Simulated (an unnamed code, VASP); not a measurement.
# Ge3N4 (P31c): VASP beside the unnamed code, part 3 of 3

Wanted: the spread between two codes on one cell, functional and k mesh. Of the first pair: The structure shown is the start of the unnamed-code relaxation below; VASP solves that cell, so the two are compared at the walk's first step.

VASP 6.6.1 and the unnamed code.

So far. Step 3 (VASP: single point, PBE, start cell, pair 1): The run ends at a pressure of 5.11 GPa, with forces up to 0.16 eV/Å.

## (6) VASP: single point, PBE, relaxed cell, pair 2

Level of this step: PBE; plane waves and PAW (Ge_d, N) (VASP).

The same cell, functional, mesh and smearing now go to VASP, with its own data sets.

INCAR

```
SYSTEM = Ge3N4
PREC = Accurate
ENCUT = 600
EDIFF = 1E-06
NELM = 120
ISMEAR = -1
SIGMA = 0.01
LREAL = .FALSE.
ALGO = Normal
GGA = PE
NBANDS = 144
LORBIT = 11
LWAVE = .FALSE.
LCHARG = .FALSE.
ISIF = 2
LASPH = .TRUE.
GGA_COMPAT = .FALSE.
EFERMI = MIDGAP
KPAR = 4
```

POSCAR

```
Ge3N4
1.0
    8.3044953564      0.0000000000      0.0000000000
   -4.1522476782      7.1919039442      0.0000000000
    0.0000000000      0.0000000000      6.0057754711
Ge N
12 16
Direct
    0.1676671944      0.2533889244      0.0233877001
    0.4888435121      0.5715690594      0.7275198160
    0.2533889244      0.1676671944      0.5233877001
    0.0827255473      0.5111564879      0.7275198160
    0.9172744527      0.4284309406      0.2275198160
    0.8323328056      0.0857217300      0.5233877001
    0.7466110756      0.9142782700      0.0233877001
    0.5111564879      0.0827255473      0.2275198160
    0.4284309406      0.9172744527      0.7275198160
    0.9142782700      0.7466110756      0.5233877001
    0.5715690594      0.4888435121      0.2275198160
    0.0857217300      0.8323328056      0.0233877001
    0.6796387719      0.9959753257      0.7695024417
    0.0040246743      0.6836634463      0.7695024417
    0.6118284935      0.6565098976      0.9996634495
    0.0446814041      0.3881715065      0.9996634495
    0.3203612281      0.3163365537      0.2695024417
    0.9553185959      0.3434901024      0.4996634495
    0.6836634463      0.0040246743      0.2695024417
    0.0000000000      1.0000000000      0.0246667554
    0.3434901024      0.9553185959      0.9996634495
    0.3163365537      0.3203612281      0.7695024417
    0.9959753257      0.6796387719      0.2695024417
    0.6565098976      0.6118284935      0.4996634495
    0.0000000000      1.0000000000      0.5246667554
    0.6666666667      0.3333333333      0.1651190328
    0.3881715065      0.0446814041      0.4996634495
    0.3333333333      0.6666666667      0.6651190328
```

KPOINTS

```
Automatic mesh
0
Gamma
4 4 5
0 0 0
```

The projector-augmented-wave data sets are Ge_d and N (PBE family, release 64).

On the command line:

```sh
mpirun -np 4 vasp_std
```

What it wrote:

```text
[banner, memory and clock lines left out]
running    4 mpi-ranks, on    1 nodes
[...]
[... a notice as in an earlier step ...]

 LDA part: xc-table for (Slater+PW92), standard interpolation
 POSCAR, INCAR and KPOINTS ok, starting setup
[...]
entering main loop
       N       E                     dE             d eps       ncg     rms          rms(c)
DAV:   1     0.572999887071E+04    0.57300E+04   -0.95966E+04  5208   0.491E+03
DAV:   2     0.134757311042E+04   -0.43824E+04   -0.41330E+04  4032   0.150E+03
DAV:   3     0.245071779659E+02   -0.13231E+04   -0.12542E+04  4240   0.388E+02
DAV:   4    -0.205250926956E+03   -0.22976E+03   -0.22514E+03  4640   0.166E+02
[...]
DAV:  14    -0.188653853724E+03   -0.16973E-04   -0.64442E-05  5176   0.702E-02    0.778E-03
DAV:  15    -0.188653858461E+03   -0.47368E-05   -0.19789E-05  5208   0.399E-02    0.325E-03
DAV:  16    -0.188653859311E+03   -0.84958E-06   -0.33790E-06  3440   0.202E-02
   1 F= -.18865386E+03 E0= -.18865386E+03  d E =0.000000E+00
```

Hardware: 4 MPI ranks of Intel Xeon Platinum 8559C (Emerald Rapids), shared host.

From OUTCAR (step 6):

```text
  Total       -1.2746543     -1.2746543     -1.3259890      0.0000000      0.0000000      0.0000000
  in kB       -5.6934665     -5.6934665     -5.9227622      0.0000000      0.0000000      0.0000000
  external PRESSURE =      -5.7698984 kB  Pullay stress =       0.0000000 kB

 POSITION                                       TOTAL-FORCE (eV/Angst)
 -----------------------------------------------------------------------------------
      0.34026      1.82235      0.14046         0.004094      0.001395      0.003951
      1.68630      4.11067      4.36932        -0.002438     -0.003770     -0.004478
      1.40807      1.20585      3.14335        -0.000838      0.004243      0.003951
     -1.43545      3.67619      4.36932        -0.002046      0.003996     -0.004478
      5.83855      3.08123      1.36643        -0.002438      0.003770     -0.004478
      6.55617      0.61650      3.14335        -0.003255     -0.002848      0.003951
      2.40392      6.57540      0.14046        -0.003255      0.002848      0.003951
      3.90140      0.59495      1.36643         0.004484      0.000226     -0.004478
     -0.25085      6.59695      4.36932         0.004484     -0.000226     -0.004478
      4.49251      5.36956      3.14335         0.004094     -0.001395      0.003951
      2.71679      3.51572      1.36643        -0.002046     -0.003996     -0.004478
     -2.74418      5.98606      0.14046        -0.000838     -0.004243      0.003951
      1.50852      7.16296      4.62146         0.006594     -0.006009     -0.010254
     -2.80532      4.91684      4.62146         0.001907      0.008716     -0.010254
[...]
-----------------------------------------------------------------------------------
    total drift:                               -0.000003     -0.000004      0.001535

  FREE ENERGIE OF THE ION-ELECTRON SYSTEM (eV)
  ---------------------------------------------------
  free  energy   TOTEN  =      -188.6538593108 eV

  energy  without entropy=     -188.6538593108  energy(sigma->0) =     -188.65385931

[... 1 part as in an earlier step ...]

[... 2 further parts left out ...]
[key lines of the parts left out:]
E-fermi :   5.5880
```

The run ends at a pressure of -0.58 GPa, with forces up to 0.024 eV/Å.

## (7) Differences

What differs besides the data sets and the points named for the pairs above, as far as they apply: the cutoff is 420 eV in the unnamed code and 600 eV in VASP; the unnamed code's pressure holds a Pulay correction, VASP's none. Total energies have different zeros and are not compared.

The two programs side by side:

| quantity | unnamed code | VASP | difference |
| --- | --- | --- | --- |
| pressure (GPa) | 0.00 | -0.58 | +0.58 |
| gap on the k mesh (eV) | 1.939 | 1.951 | -0.012 |

The largest component of a force difference here is 24 meV/Å. A gap on the mesh is an upper bound, since the band edges may lie between its points.

## (8) Summary of results

```yaml
r_m_s_force_difference_single_point_pbe_start_cell_pair_1: 6.6 meV/Å
difference_in_gap_on_the_k_mesh_single_point_pbe_relaxed_cell_pair_2: -0.012 eV
difference_in_pressure_single_point_pbe_relaxed_cell_pair_2: 0.58 GPa
```

The difference in pressure is 0.58 GPa (single point, PBE, relaxed cell, pair 2), within the 1 GPa picked in this series as the mark of a large difference. Such differences can come from data sets, numerical settings and the points named under the comparisons, not from the functional's error against experiment.

[Lines on the potential files, build, host, timing and source positions are cut from VASP's logs without a mark.]

[Logs are printed without paths, hosts, clocks, repeated set-up lines and the standing remarks that a program may print on its own settings, such as how far it seeks lower states.]

[Hosts, paths, dates, database ids (printed as entryN), source tags and the programs' standing remarks are cut or masked in the printed files.]

[VASP runs that did not converge can be left out without a line of their own.]
